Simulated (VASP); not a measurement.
# LuAl2 (Fd-3m) in VASP: electric field gradients with r2SCAN

Aim: the electric field gradients of LuAl2 with r2SCAN.

Program: VASP 6.6.1. These are calculated values, not measurements. Logs are shortened: lines on timing, memory, paths and dates and some standing lists are left out, and cuts for length are marked.

### Step 1. The cell of the first run

The structure is cubic, space group Fd-3m (No. 227). The conventional cell has a = 7.712 Å, b = 7.712 Å, c = 7.712 Å, α = 90.00°, β = 90.00°, γ = 90.00°. Lu (site symmetry -43m) has 12 Al at 3.20 Å and 4 Lu at 3.34 Å within 4.2 Å. Al (site symmetry -3m) has 6 Al at 2.73 Å and 6 Lu at 3.20 Å within 3.6 Å.

### Step 2. Electric field gradients, r2SCAN

The input, POSCAR:

```
LuAl2
1.0
    0.0000000000      3.8561654466      3.8561654466
    3.8561654466      0.0000000000      3.8561654466
    3.8561654466      3.8561654466      0.0000000000
Lu Al
2 4
Direct
    0.0000000000      0.0000000000      0.0000000000
    0.2500000000      0.2500000000      0.2500000000
    0.6250000000      0.6250000000      0.6250000000
    0.1250000000      0.6250000000      0.6250000000
    0.6250000000      0.1250000000      0.6250000000
    0.6250000000      0.6250000000      0.1250000000
```

The input, INCAR.step1:

```
ALGO = Normal
EDIFF = 1E-4
ENCUT = 520
GGA = PE
ISMEAR = 0
LASPH = T
LCHARG = F
LREAL = F
LWAVE = T
NBANDS = 40
NELM = 60
PREC = Accurate
SIGMA = 0.01
```

The input, INCAR.step2:

```
ALGO = Normal
EDIFF = 1E-8
ENCUT = 520
ISIF = 2
ISMEAR = 0
ISTART = 1
LASPH = T
LCHARG = F
LEFG = T
LMIXTAU = T
LREAL = F
LWAVE = F
METAGGA = R2SCAN
NBANDS = 40
NELM = 60
PREC = Accurate
SIGMA = 0.01
```

The input, KPOINTS:

```
k-points
0
Gamma
  6 6 6
```

Potentials or basis: VASP PAW PBE potentials, release 64 (Lu, Al).

On the command line:

```
cat potpaw_PBE.64/Lu/POTCAR potpaw_PBE.64/Al/POTCAR > POTCAR
cp INCAR.step1 INCAR
mpirun -np 1 vasp_std > vasp.out
cp INCAR.step2 INCAR
mpirun -np 1 vasp_std > vasp.out
```

OUTCAR:

```text
EDIFF = 1E-8
   ENCUT = 520
   ISIF = 2
   ISMEAR = 0
   ISTART = 1
   LASPH = T
   LREAL = F
   METAGGA = R2SCAN
   NELM = 60
   PREC = Accurate

 ion  position               nearest neighbor table
   1  0.000  0.000  0.000-   3 3.20   5 3.20   6 3.20   3 3.20   4 3.20   6 3.20   3 3.20   4 3.20
                             5 3.20   4 3.20   5 3.20   6 3.20   2 3.34   2 3.34   2 3.34   2 3.34
   2  0.250  0.250  0.250-   4 3.20   5 3.20   6 3.20   3 3.20   4 3.20   5 3.20   3 3.20   4 3.20
                             6 3.20   3 3.20   5 3.20   6 3.20   1 3.34   1 3.34   1 3.34   1 3.34
   3  0.625  0.625  0.625-   4 2.73   5 2.73   6 2.73   6 2.73   5 2.73   4 2.73   1 3.20   2 3.20
                             1 3.20   2 3.20   1 3.20   2 3.20
   4  0.125  0.625  0.625-   3 2.73   6 2.73   5 2.73   3 2.73   5 2.73   6 2.73   2 3.20   1 3.20
                             1 3.20   2 3.20   2 3.20   1 3.20
   5  0.625  0.125  0.625-   3 2.73   6 2.73   3 2.73   4 2.73   6 2.73   4 2.73   2 3.20   1 3.20
                             2 3.20   2 3.20   1 3.20   1 3.20
   6  0.625  0.625  0.125-   3 2.73   3 2.73   4 2.73   5 2.73   5 2.73   4 2.73   1 3.20   2 3.20
                             1 3.20   2 3.20   1 3.20   2 3.20

  LATTYP: Found a face centered cubic cell.
 ALAT       =     7.7123308932

  Lattice vectors:

 A1 = (   0.0000000000,   3.8561654466,   3.8561654466)
 A2 = (   3.8561654466,   0.0000000000,   3.8561654466)
 A3 = (   3.8561654466,   3.8561654466,   0.0000000000)

Analysis of symmetry for initial positions (statically):
=====================================================================
 Subroutine PRICEL returns:
 Original cell was already a primitive cell.

 Routine SETGRP: Setting up the symmetry group for a
 face centered cubic supercell.

 Subroutine GETGRP returns: Found 48 space group operations
 (whereof 24 operations were pure point group operations)
 out of a pool of 48 trial point group operations.

The static configuration has the point symmetry T_d .
 The point group associated with its full space group is O_h .

Analysis of symmetry for dynamics (positions and initial velocities):
=====================================================================
 Subroutine PRICEL returns:
 Original cell was already a primitive cell.

 Routine SETGRP: Setting up the symmetry group for a
 face centered cubic supercell.

 Subroutine GETGRP returns: Found 48 space group operations
 (whereof 24 operations were pure point group operations)
 out of a pool of 48 trial point group operations.

The dynamic configuration has the point symmetry T_d .
 The point group associated with its full space group is O_h .

 Subroutine INISYM returns: Found 48 space group operations
 (whereof 24 operations are pure point group operations),
 and found     1 'primitive' translations

----------------------------------------------------------------------------------------

                                     Primitive cell

  volume of cell :     114.6825

  direct lattice vectors                    reciprocal lattice vectors
     0.000000000  3.856165447  3.856165447    -0.129662486  0.129662486  0.129662486
     3.856165447  0.000000000  3.856165447     0.129662486 -0.129662486  0.129662486
     3.856165447  3.856165447  0.000000000     0.129662486  0.129662486 -0.129662486

  length of vectors
     5.453441473  5.453441473  5.453441473     0.224582014  0.224582014  0.224582014

  position of ions in fractional coordinates (direct lattice)
     0.000000000  0.000000000  0.000000000
     0.250000000  0.250000000  0.250000000
     0.625000000  0.625000000  0.625000000
     0.125000000  0.625000000  0.625000000
     0.625000000  0.125000000  0.625000000
     0.625000000  0.625000000  0.125000000

  ion indices of the primitive-cell ions
   primitive index   ion index
                 1           1
                 2           2
                 3           3
                 4           4
                 5           5
                 6           6

----------------------------------------------------------------------------------------

 KPOINTS: k-points

Automatic generation of k-mesh.
 Grid dimensions read from file:
 generate k-points for:    6    6    6

 Generating k-lattice:

  Cartesian coordinates                     Fractional coordinates (reciprocal lattice)
    -0.021610414  0.021610414  0.021610414     0.166666667  0.000000000  0.000000000
     0.021610414 -0.021610414  0.021610414     0.000000000  0.166666667  0.000000000
     0.021610414  0.021610414 -0.021610414     0.000000000  0.000000000  0.166666667

  Length of vectors
     0.037430336  0.037430336  0.037430336

  Shift w.r.t. Gamma in fractional coordinates (k-lattice)
     0.000000000  0.000000000  0.000000000

 Subroutine IBZKPT returns following result:
 ===========================================

 Found     16 irreducible k-points:

 Following reciprocal coordinates:
            Coordinates               Weight
  0.000000  0.000000  0.000000      1.000000
  0.166667  0.000000  0.000000      8.000000
  0.333333  0.000000  0.000000      8.000000
  0.500000  0.000000  0.000000      4.000000
  0.166667  0.166667  0.000000      6.000000
  0.333333  0.166667  0.000000     24.000000
[... 8 lines left out ...]
 -0.333333  0.333333  0.166667     24.000000
 -0.333333  0.500000  0.166667     12.000000
   k-points           NKPTS =     16   k-points in BZ     NKDIM =     16   number of bands    NBANDS=     40
   number of dos      NEDOS =    301   number of ions     NIONS =      6
   total plane-waves  NPLWV =  74088
   dimension x,y,z NGX =    42 NGY =   42 NGZ =   42
   dimension x,y,z NGXF=    84 NGYF=   84 NGZF=   84
   ions per type =               2   4
   NGX,Y,Z   is equivalent  to a cutoff of  12.80, 12.80, 12.80 a.u.
   NGXF,Y,Z  is equivalent  to a cutoff of  25.61, 25.61, 25.61 a.u.
 SYSTEM =  unknown system
   PREC   = accura    normal or accurate (medium, high low for compatibility)
   ISTART =      1    job   : 0-new  1-cont  2-samecut
   ICHARG =      0    charge: 1-file 2-atom 10-const
   ISPIN  =      1    spin polarized calculation?
   LNONCOLLINEAR =      F non collinear calculations
   LSORBIT =      F    spin-orbit coupling
   LASPH  =      T    aspherical Exc in radial PAW
   ENCUT  =  520.0 eV  38.22 Ry    6.18 a.u.  10.14 10.14 10.14*2*pi/ulx,y,z
   NELM   =     60;   NELMIN=  2; NELMDL=  0     # of ELM steps
   EDIFF  = 0.1E-07   stopping-criterion for ELM
   LREAL  =      F    real-space projection
   EDIFFG = 0.1E-06   stopping-criterion for IOM
   NSW    =      0    number of steps for IOM
   IBRION =     -1    ionic relax: 0-MD 1-quasi-New 2-CG
   NFREE  =      0    steps in history (QN), initial steepest desc. (CG)
   ISIF   =      2    stress and relaxation
   ISYM   =      2    0-nonsym 1-usesym 2-fastsym
   POTIM  = 0.5000    time-step for ionic-motion
   TEBEG  =    0.0;   TEEND  =   0.0 temperature during run
   PSTRESS=    0.0 pullay stress
   NELECT =      62.0000    total number of electrons
   NUPDOWN=      -1.0000    fix difference up-down
   EMIN   =  10.00;   EMAX   =-10.00  energy-range for DOS
   EFERMI =   0.00;   METHOD = LEGACY
   ISMEAR =     0;   SIGMA  =   0.01  broadening in eV -4-tet -1-fermi 0-gaus
   EFERMI_NEDOS =   21; number of points for ismear=-14 and -15
   IALGO  =     38    algorithm
   IMIX   =      4    mixing-type and parameters
     AMIX     =   0.40;   BMIX     =  1.00
     AMIX_MAG =   1.60;   BMIX_MAG =  1.00
  volume/ion in A,a.u.               =      19.11       128.99
  Fermi-wavevector in a.u.,A,eV,Ry     =   1.333643  2.520221 24.199388  1.778605
  Thomas-Fermi vector in A             =   2.462486
   LORBIT       =      0    0 simple, 1 ext, 2 COOP (PROOUT), +10 PAW based schemes
   METAGGA = R2SCAN    functional components
   LHFCALC =     F    Hartree Fock is set to
   AEXX    =    0.0000 exact exchange contribution
   IVDW    =     0    specifies the selected vdW correction
   LEPSILON=     F    determine dielectric tensor
   LRPA    =     F    only Hartree local field effects (RPA)
 non-spin polarized calculation
 Gauss-broadening in eV      SIGMA  =   0.01
  energy-cutoff  :      520.00
  volume of cell :      114.68
 maximum number of plane-waves:      3119
 NGX is ok and might be reduce to    42
   NGX = 21   NGY = 21   NGZ = 21

 number of electron      61.9999998 magnetization

 Free energy of the ion-electron system (eV)
  ---------------------------------------------------
  ext. energy  EPLUGINS =         0.00000000
  ---------------------------------------------------
  free energy    TOTEN  =      -106.38020340 eV

  energy without entropy =     -106.37956311  energy(sigma->0) =     -106.37988326

 E-fermi :   5.6105     XC(G=0): -11.5937

 val. band max:        5.5352563007   @ k =   0.5000   0.0000   0.0000
 cond. band min:       5.6106364903   @ k =   0.5000   0.1667   0.0000
 fundamental gap:      0.0753801895
 Fermi energy:         5.6105443175

 k-point     1 :       0.0000    0.0000    0.0000
  band No.  band energies     occupation
      1     -52.0259      2.00000
      2     -51.9927      2.00000
      3     -22.1396      2.00000
      4     -22.1395      2.00000
      5     -22.1395      2.00000
      6     -21.9505      2.00000
[... 32 lines left out ...]
     39      10.6181      0.00000
     40      10.6182      0.00000

 k-point     2 :       0.1667    0.0000    0.0000
  band No.  band energies     occupation
      1     -52.0242      2.00000
      2     -51.9943      2.00000
      3     -22.1458      2.00000
      4     -22.1458      2.00000
      5     -22.1401      2.00000
      6     -21.9520      2.00000
[... 595 lines left out ...]
  band No.  band energies     occupation
      1     -52.0093      2.00000
      2     -52.0093      2.00000
      3     -22.1870      2.00000
      4     -22.1870      2.00000
      5     -22.0483      2.00000
      6     -22.0483      2.00000
[... 32 lines left out ...]
     39      10.4751      0.00000
     40      10.4751      0.00000

------------------------ aborting loop because EDIFF is reached ----------------------------------------

  FORCE on cell =-STRESS in cart. coord.  units (eV):
  Direction    XX          YY          ZZ          XY          YZ          ZX
  --------------------------------------------------------------------------------------
  -------------------------------------------------------------------------------------
  Total       -0.1292961     -0.1292961     -0.1292961      0.0000000      0.0000000     -0.0000000
  in kB       -1.8063386     -1.8063386     -1.8063386      0.0000000      0.0000000     -0.0000000
  external PRESSURE =      -1.8063386 kB  Pullay stress =       0.0000000 kB

 VOLUME and BASIS-vectors are now :
 -----------------------------------------------------------------------------
  energy-cutoff  :      520.00
  volume of cell :      114.68
      direct lattice vectors                 reciprocal lattice vectors
     0.000000000  3.856165447  3.856165447    -0.129662486  0.129662486  0.129662486
     3.856165447  0.000000000  3.856165447     0.129662486 -0.129662486  0.129662486
     3.856165447  3.856165447  0.000000000     0.129662486  0.129662486 -0.129662486

 POSITION                                       TOTAL-FORCE (eV/Angst)
 -----------------------------------------------------------------------------------
      0.00000      0.00000      0.00000         0.000000      0.000000      0.000000
      1.92808      1.92808      1.92808        -0.000000     -0.000000     -0.000000
      4.82021      4.82021      4.82021        -0.000000     -0.000000     -0.000000
      4.82021      2.89212      2.89212        -0.000000     -0.000000     -0.000000
      2.89212      4.82021      2.89212        -0.000000     -0.000000     -0.000000
      2.89212      2.89212      4.82021        -0.000000     -0.000000     -0.000000
 -----------------------------------------------------------------------------------
    total drift:                               -0.000000     -0.000000      0.000000

  FREE ENERGIE OF THE ION-ELECTRON SYSTEM (eV)
  ---------------------------------------------------
  free  energy   TOTEN  =      -106.3802034015 eV

  energy  without entropy=     -106.3795631141  energy(sigma->0) =     -106.37988326

 Electric field gradients (V/A^2)
---------------------------------------------------------------------
 ion       V_xx      V_yy      V_zz      V_xy      V_xz      V_yz
---------------------------------------------------------------------
   1       0.000    -0.000    -0.000    -0.002    -0.002    -0.002
   2      -0.000    -0.000    -0.000    -0.002    -0.002    -0.002
   3      -0.000    -0.000     0.000     2.670     2.670     2.670
   4       0.000    -0.000    -0.000    -2.670    -2.670     2.670
   5      -0.000     0.000    -0.000    -2.670     2.670    -2.670
   6      -0.000    -0.000     0.000     2.670    -2.670    -2.670
---------------------------------------------------------------------

 Electric field gradients after diagonalization (V/A^2)
 (convention: |V_zz| > |V_xx| > |V_yy|)
----------------------------------------------------------------------
 ion       V_xx      V_yy      V_zz     asymmetry (V_yy - V_xx)/ V_zz
----------------------------------------------------------------------
   1       0.002     0.002    -0.004       0.000
   2       0.002     0.002    -0.004       0.000
   3      -2.670    -2.670     5.340       0.000
   4      -2.670    -2.670     5.340       0.000
   5      -2.670    -2.670     5.340       0.000
   6      -2.670    -2.670     5.340       0.000
----------------------------------------------------------------------

           NMR quadrupolar parameters

 Cq : quadrupolar parameter    Cq=e*Q*V_zz/h
 eta: asymmetry parameters     (V_yy - V_xx)/ V_zz
 Q  : nuclear electric quadrupole moment in mb (millibarn)
----------------------------------------------------------------------
 ion       Cq(MHz)       eta       Q (mb)
----------------------------------------------------------------------
   1      -0.000       0.000       1.000
   2      -0.000       0.000       1.000
   3       0.013       0.000       1.000
   4       0.013       0.000       1.000
   5       0.013       0.000       1.000
   6       0.013       0.000       1.000
----------------------------------------------------------------------
```

It took 8.4 min on 1 thread of Intel Xeon Platinum 8488C (Sapphire Rapids), shared host; peak memory 0.32 GiB.

Results:

```yaml
Free_energy: -106.3802 eV
Pressure: -0.2 GPa
Band_gap_on_the_k_mesh: zero (band 31 reaches 6.65 eV, above the bottom of band 32 at 3.52 eV)
```

Levels at points of the mesh, in eV from the Fermi level:
```tsv
k point	band 29	band 30	band 31	band 32	band 33	band 34
(0.00, 0.00, 0.00)	-2.64	-2.64	-2.09	-2.09	0.01	2.71
(0.50, 0.00, 0.00)	-1.95	-0.59	-0.08	-0.08	2.13	2.22
(0.50, 0.50, 0.00)	0.28	0.28	1.04	1.04	1.13	1.13
```

Electric field gradients, principal values (V/Å²):
```tsv
atom	least	middle	greatest (by size)
1 Lu	0.002	0.002	-0.004
2 Lu	0.002	0.002	-0.004
3 Al	-2.670	-2.670	5.340
4 Al	-2.670	-2.670	5.340
5 Al	-2.670	-2.670	5.340
6 Al	-2.670	-2.670	5.340
```

Caveat: without QUAD_EFG the Cq values of the log hold for a quadrupole moment of 1 mb, not for the nuclei; the PAW data sets were made with another functional, which shifts forces and pressure a little; spin-orbit coupling is left out, which moves the levels of the heavy elements.
